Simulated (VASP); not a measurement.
# YTe (R-3m) in VASP: single point with r2SCAN

Aim: the single point of YTe with r2SCAN.

Program: VASP 6.6.1. These are calculated values, not measurements. Logs are shortened: lines on timing, memory, paths and dates and some standing lists are left out, and cuts for length are marked.

## Step 1: The cell of the first run

The structure is trigonal, space group R-3m (No. 166). Conventional cell: a = 3.421 Å, b = 3.421 Å, c = 16.758 Å, α = 90.00°, β = 90.00°, γ = 120.00°. Y (site symmetry -3m) has 6 Y at 3.42 Å and 6 Te at 3.42 Å within 4.5 Å. Te (site symmetry -3m) has 6 Te at 3.42 Å and 6 Y at 3.42 Å within 4.5 Å.

## Step 2: Single point, r2SCAN

POSCAR

```
YTe
1.0
    1.6125349020      4.0313372549      4.0313372549
    4.0313372549      1.6125349020      4.0313372549
    4.0313372549      4.0313372549      1.6125349020
Y Te
1 1
Direct
    0.0000000000      0.0000000000      0.0000000000
    0.5000000000      0.5000000000      0.5000000000
```

INCAR.step1

```
  PREC = Accurate
  ENCUT = 520
  ISMEAR = 0
  SIGMA = 0.15
  LREAL = False
  LASPH = True
  NELM = 60
  NBANDS = 16
  GGA = PE
  ALGO = Normal
  EDIFF = 1E-4
  LWAVE = True
  LCHARG = False
```

INCAR.step2

```
  PREC = Accurate
  ENCUT = 520
  EDIFF = 1E-6
  ISMEAR = 0
  SIGMA = 0.15
  LREAL = False
  LASPH = True
  NELM = 60
  ALGO = Normal
  ISIF = 2
  LWAVE = False
  LCHARG = False
  METAGGA = R2SCAN
  LMIXTAU = True
  NBANDS = 16
  ISTART = 1
```

KPOINTS

```
regular mesh
0
Gamma
  16 16 16
```

Potentials or basis: VASP PAW PBE potentials, release 64 (Y_sv, Te).

Run with:

```bash
> cat potpaw_PBE.64/Y_sv/POTCAR potpaw_PBE.64/Te/POTCAR > POTCAR
> cp INCAR.step1 INCAR
> mpirun -np 1 vasp_std > vasp.out
> cp INCAR.step2 INCAR
> mpirun -np 1 vasp_std > vasp.out
```

OUTCAR:

```text
PREC = Accurate
   ENCUT = 520
   EDIFF = 1E-6
   ISMEAR = 0
   LREAL = False
   LASPH = True
   NELM = 60
   ISIF = 2
   METAGGA = R2SCAN
   ISTART = 1

 ion  position               nearest neighbor table
   1  0.000  0.000  0.000-   2 3.42   2 3.42   2 3.42   2 3.42   2 3.42   2 3.42
   2  0.500  0.500  0.500-   1 3.42   1 3.42   1 3.42   1 3.42   1 3.42   1 3.42

  LATTYP: Found a trigonal (rhomboedric) cell.
 ALAT       =     5.9248315534
 COS(alpha) =     0.8333333333

  Lattice vectors:

 A1 = (   1.6125349020,   4.0313372549,   4.0313372549)
 A2 = (   4.0313372549,   1.6125349020,   4.0313372549)
 A3 = (   4.0313372549,   4.0313372549,   1.6125349020)

Analysis of symmetry for initial positions (statically):
=====================================================================
 Subroutine PRICEL returns:
 Original cell was already a primitive cell.

 Routine SETGRP: Setting up the symmetry group for a
 trigonal (rhombohedral) supercell.

 Subroutine GETGRP returns: Found 12 space group operations
 (whereof 12 operations were pure point group operations)
 out of a pool of 12 trial point group operations.

The static configuration has the point symmetry D_3d.

Analysis of symmetry for dynamics (positions and initial velocities):
=====================================================================
 Subroutine PRICEL returns:
 Original cell was already a primitive cell.

 Routine SETGRP: Setting up the symmetry group for a
 trigonal (rhombohedral) supercell.

 Subroutine GETGRP returns: Found 12 space group operations
 (whereof 12 operations were pure point group operations)
 out of a pool of 12 trial point group operations.

The dynamic configuration has the point symmetry D_3d.

 Subroutine INISYM returns: Found 12 space group operations
 (whereof 12 operations are pure point group operations),
 and found     1 'primitive' translations

----------------------------------------------------------------------------------------

                                     Primitive cell

  volume of cell :      56.6058

  direct lattice vectors                    reciprocal lattice vectors
     1.612534902  4.031337255  4.031337255    -0.241166184  0.172261560  0.172261560
     4.031337255  1.612534902  4.031337255     0.172261560 -0.241166184  0.172261560
     4.031337255  4.031337255  1.612534902     0.172261560  0.172261560 -0.241166184

  length of vectors
     5.924831553  5.924831553  5.924831553     0.342796176  0.342796176  0.342796176

  position of ions in fractional coordinates (direct lattice)
     0.000000000  0.000000000  0.000000000
     0.500000000  0.500000000  0.500000000

  ion indices of the primitive-cell ions
   primitive index   ion index
                 1           1
                 2           2

----------------------------------------------------------------------------------------

 KPOINTS: regular mesh

Automatic generation of k-mesh.
 Grid dimensions read from file:
 generate k-points for:   16   16   16

 Generating k-lattice:

  Cartesian coordinates                     Fractional coordinates (reciprocal lattice)
    -0.015072887  0.010766348  0.010766348     0.062500000  0.000000000  0.000000000
     0.010766348 -0.015072887  0.010766348     0.000000000  0.062500000  0.000000000
     0.010766348  0.010766348 -0.015072887     0.000000000  0.000000000  0.062500000

  Length of vectors
     0.021424761  0.021424761  0.021424761

  Shift w.r.t. Gamma in fractional coordinates (k-lattice)
     0.000000000  0.000000000  0.000000000

 Subroutine IBZKPT returns following result:
 ===========================================

 Found    417 irreducible k-points:

 Following reciprocal coordinates:
            Coordinates               Weight
  0.000000  0.000000  0.000000      1.000000
  0.062500  0.000000  0.000000      6.000000
  0.125000  0.000000  0.000000      6.000000
  0.187500  0.000000  0.000000      6.000000
  0.250000  0.000000  0.000000      6.000000
  0.312500  0.000000  0.000000      6.000000
[... 16 lines left out ...]
 -0.125000  0.062500  0.000000     12.000000
 -0.062500  0.062500  0.000000      6.000000
 [... further k-points ...]
   k-points           NKPTS =    417   k-points in BZ     NKDIM =    417   number of bands    NBANDS=     16
   number of dos      NEDOS =    301   number of ions     NIONS =      2
   total plane-waves  NPLWV = 110592
   dimension x,y,z NGX =    48 NGY =   48 NGZ =   48
   dimension x,y,z NGXF=    96 NGYF=   96 NGZF=   96
   ions per type =               1   1
   NGX,Y,Z   is equivalent  to a cutoff of  13.47, 13.47, 13.47 a.u.
   NGXF,Y,Z  is equivalent  to a cutoff of  26.94, 26.94, 26.94 a.u.
 SYSTEM =  unknown system
   PREC   = accura    normal or accurate (medium, high low for compatibility)
   ISTART =      1    job   : 0-new  1-cont  2-samecut
   ICHARG =      0    charge: 1-file 2-atom 10-const
   ISPIN  =      1    spin polarized calculation?
   LNONCOLLINEAR =      F non collinear calculations
   LSORBIT =      F    spin-orbit coupling
   LASPH  =      T    aspherical Exc in radial PAW
   ENCUT  =  520.0 eV  38.22 Ry    6.18 a.u.  11.02 11.02 11.02*2*pi/ulx,y,z
   NELM   =     60;   NELMIN=  2; NELMDL=  0     # of ELM steps
   EDIFF  = 0.1E-05   stopping-criterion for ELM
   LREAL  =      F    real-space projection
[... 7 lines left out ...]
   TEBEG  =    0.0;   TEEND  =   0.0 temperature during run
   PSTRESS=    0.0 pullay stress
   NELECT =      17.0000    total number of electrons
   NUPDOWN=      -1.0000    fix difference up-down
   EMIN   =  10.00;   EMAX   =-10.00  energy-range for DOS
   EFERMI =   0.00;   METHOD = LEGACY
   ISMEAR =     0;   SIGMA  =   0.15  broadening in eV -4-tet -1-fermi 0-gaus
   EFERMI_NEDOS =   21; number of points for ismear=-14 and -15
   IALGO  =     38    algorithm
   IMIX   =      4    mixing-type and parameters
     AMIX     =   0.40;   BMIX     =  1.00
     AMIX_MAG =   1.60;   BMIX_MAG =  1.00
  volume/ion in A,a.u.               =      28.30       191.00
  Fermi-wavevector in a.u.,A,eV,Ry     =   1.096320  2.071745 16.353088  1.201918
  Thomas-Fermi vector in A             =   2.232660
   LORBIT       =      0    0 simple, 1 ext, 2 COOP (PROOUT), +10 PAW based schemes
   METAGGA = R2SCAN    functional components
   LHFCALC =     F    Hartree Fock is set to
   AEXX    =    0.0000 exact exchange contribution
   IVDW    =     0    specifies the selected vdW correction
   LEPSILON=     F    determine dielectric tensor
   LRPA    =     F    only Hartree local field effects (RPA)
 non-spin polarized calculation
 Gauss-broadening in eV      SIGMA  =   0.15
  energy-cutoff  :      520.00
  volume of cell :       56.61
 maximum number of plane-waves:      1546
 NGX is ok and might be reduce to    48
   NGX = 23   NGY = 23   NGZ = 23

 number of electron      17.0000000 magnetization

 Free energy of the ion-electron system (eV)
  ---------------------------------------------------
  ext. energy  EPLUGINS =         0.00000000
  ---------------------------------------------------
  free energy    TOTEN  =       -46.64741031 eV

  energy without entropy =      -46.63126352  energy(sigma->0) =      -46.63933692

 E-fermi :   6.3104     XC(G=0): -10.5707

 val. band max:        6.3087980060   @ k =  -0.1875   0.4375   0.1875
 cond. band min:       6.3128013634   @ k =  -0.3750   0.3750   0.2500
 fundamental gap:      0.0040033573
 Fermi energy:         6.3104444467

 k-point     1 :       0.0000    0.0000    0.0000
  band No.  band energies     occupation
      1     -38.2559      2.00000
      2     -17.7029      2.00000
      3     -17.2142      2.00000
      4     -17.2142      2.00000
      5      -7.3035      2.00000
      6       1.6881      2.00000
[... 8 lines left out ...]
     15      14.7875      0.00000
     16      15.0695      0.00000

 k-point     2 :       0.0625    0.0000    0.0000
  band No.  band energies     occupation
      1     -38.2527      2.00000
      2     -17.6986      2.00000
      3     -17.2430      2.00000
      4     -17.2204      2.00000
      5      -7.2403      2.00000
      6       1.7031      2.00000
[... 8 lines left out ...]
     15      15.0808      0.00000
     16      15.2035      0.00000

 k-point     3 :       0.1250    0.0000    0.0000
  band No.  band energies     occupation
      1     -38.2436      2.00000
      2     -17.6863      2.00000
      3     -17.3241      2.00000
      4     -17.2383      2.00000
      5      -7.0529      2.00000
      6       1.7539      2.00000
[... 8 lines left out ...]
     15      14.6589      0.00000
     16      15.5503      0.00000

 k-point     4 :       0.1875    0.0000    0.0000
  band No.  band energies     occupation
      1     -38.2298      2.00000
      2     -17.6679      2.00000
      3     -17.4434      2.00000
      4     -17.2648      2.00000
      5      -6.7488      2.00000
      6       1.8454      2.00000
[... 8 lines left out ...]
     15      13.8008      0.00000
     16      14.9636      0.00000
[... 324 lines left out ...]
 k-point    22 :      -0.1875    0.0625   -0.0000
  band No.  band energies     occupation
      1     -38.2200      2.00000
      2     -17.6545      2.00000
      3     -17.5202      2.00000
      4     -17.2898      2.00000
      5      -6.5203      2.00000
      6       1.9888      2.00000
[... 8 lines left out ...]
     15      13.7965      0.00000
     16      14.4165      0.00000

 k-point    23 :      -0.1250    0.0625    0.0000
  band No.  band energies     occupation
      1     -38.2351      2.00000
      2     -17.6747      2.00000
      3     -17.3949      2.00000
      4     -17.2579      2.00000
      5      -6.8742      2.00000
      6       1.8687      2.00000
[... 8 lines left out ...]
     15      14.5809      0.00000
     16      15.2963      0.00000

 k-point    24 :      -0.0625    0.0625    0.0000
  band No.  band energies     occupation
      1     -38.2465      2.00000
      2     -17.6901      2.00000
      3     -17.2970      2.00000
      4     -17.2334      2.00000
      5      -7.1177      2.00000
      6       1.7729      2.00000
[... 8 lines left out ...]
     15      15.1733      0.00000
     16      15.5543      0.00000

 [... further k-points ...]

------------------------ aborting loop because EDIFF is reached ----------------------------------------

  FORCE on cell =-STRESS in cart. coord.  units (eV):
  Direction    XX          YY          ZZ          XY          YZ          ZX
  --------------------------------------------------------------------------------------
  -------------------------------------------------------------------------------------
  Total        0.3346890      0.3346890      0.3346890     -2.3353398     -2.3353398     -2.3353398
  in kB        9.4730742      9.4730742      9.4730742    -66.0997052    -66.0997052    -66.0997052
  external PRESSURE =       9.4730742 kB  Pullay stress =       0.0000000 kB

 VOLUME and BASIS-vectors are now :
 -----------------------------------------------------------------------------
  energy-cutoff  :      520.00
  volume of cell :       56.61
      direct lattice vectors                 reciprocal lattice vectors
     1.612534902  4.031337255  4.031337255    -0.241166184  0.172261560  0.172261560
     4.031337255  1.612534902  4.031337255     0.172261560 -0.241166184  0.172261560
     4.031337255  4.031337255  1.612534902     0.172261560  0.172261560 -0.241166184

 POSITION                                       TOTAL-FORCE (eV/Angst)
 -----------------------------------------------------------------------------------
      0.00000      0.00000      0.00000         0.000000     -0.000000      0.000000
      4.83760      4.83760      4.83760        -0.000000      0.000000     -0.000000
 -----------------------------------------------------------------------------------
    total drift:                               -0.000000     -0.000000     -0.000000

  FREE ENERGIE OF THE ION-ELECTRON SYSTEM (eV)
  ---------------------------------------------------
  free  energy   TOTEN  =       -46.6474103144 eV

  energy  without entropy=      -46.6312635165  energy(sigma->0) =      -46.63933692
```

Run time: 29 min. Hardware: 1 thread of Intel Xeon 6975P-C (Granite Rapids), shared host; peak memory 0.73 GiB.

What came out:

```yaml
Free_energy: -46.6474 eV
Pressure: 0.9 GPa
Band_gap_on_the_k_mesh: zero (an odd number of electrons rules out a gap without spin polarisation)
```

Caveat: the PAW data sets were made with another functional, which shifts forces and pressure a little; spin-orbit coupling is left out, which moves the levels of the heavy elements; an odd number of electrons without spin polarisation forces a metal; a magnetic or distorted state may lie lower.
